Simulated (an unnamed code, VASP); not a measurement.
## TiOs: VASP beside the unnamed code

File INCAR:

```
SYSTEM = TiOs
PREC = Accurate
ENCUT = 520
EDIFF = 1E-6
ISMEAR = -1
SIGMA = 0.05
LREAL = .False.
LASPH = .True.
NELM = 60
ALGO = Normal
ISIF = 2
LWAVE = .False.
LCHARG = .False.
GGA = PE
```

The input KPOINTS:

```
Automatic mesh
0
Gamma
  9 9 9
  0 0 0
```

File POSCAR:

```
TiOs
1.0
    3.0800000000      0.0308000000      0.0000000000
    0.0308000000      3.0800000000      0.0000000000
    0.0000000000      0.0000000000      3.0800000000
Os Ti
1 1
Direct
    0.0000000000      0.0000000000      0.0000000000
    0.5000000000      0.5000000000      0.5000000000
```

Contents of input.yaml:

```yaml
crystal:
  lattice:
    - [3.08, 0.0308, 0.0]
    - [0.0308, 3.08, 0.0]
    - [0.0, 0.0, 3.08]
  atoms:
    - { symbol: Os, position: [0.0, 0.0, 0.0] }
    - { symbol: Ti, position: [0.5, 0.5, 0.5] }
hamiltonian:
  xc: pbe
  pseudopotentials: { kind: paw }
kpoints:
  mp_grid: { grid: [9, 9, 9] }
scf:
  occupations: { method: fermi_dirac, width: 0.05 }
output:
  forces: true
  stress: true
  eigenvalues: true
```

Change from the starting cell: strain = 0.02.

Alike in both runs: task single point; functional PBE; k mesh 9 × 9 × 9; occupations fermi-dirac, width 0.05 eV; no spin polarisation.

```csv
,VASP,unnamed code
version,VASP 6.6.1,unnamed code
potentials or method,"VASP PAW PBE potentials, release 64 (Os, Ti_sv)",unnamed-code PAW
plane-wave cutoff (eV),520,420
valence electrons in the cell,20,28
```

The unnamed code gave:

* gap on the k mesh at the Fermi level (eV): none
* pressure (GPa): 3.8
* largest component of the traceless stress (GPa): 2.29

Task: Which values does VASP return?

Result: gap on the k mesh at the Fermi level (eV): none; pressure (GPa): 3.6; largest component of the traceless stress (GPa): 2.29.

A gap of «none» marks a metal or a gap that the smearing closes. The functional is the same, so the differences come from potentials, cutoffs and numerics. The two sets of potentials don't hold the same shells in valence.

Spin-orbit coupling is left out, which matters for the levels of Os.

Time and hardware:

|  | VASP | unnamed code |
| --- | --- | --- |
| wall time | not given | 2.7 s |
| run on | 1 core | 2 threads |
| processor | Intel Xeon 6975P-C (Granite Rapids) | Arm Neoverse V1 |
| launch command | `mpirun -np 1 vasp_std > vasp.out` | `dft run input.yaml --threads 2 --pin off --max-ram 5632MiB --backend cpu --events-out ev --progress --plain --runs-dir out` |

Each time is that of a single run on a host shared with other jobs, which can slow it. A run may also have computed things that aren't shown. The unnamed code was a development build.
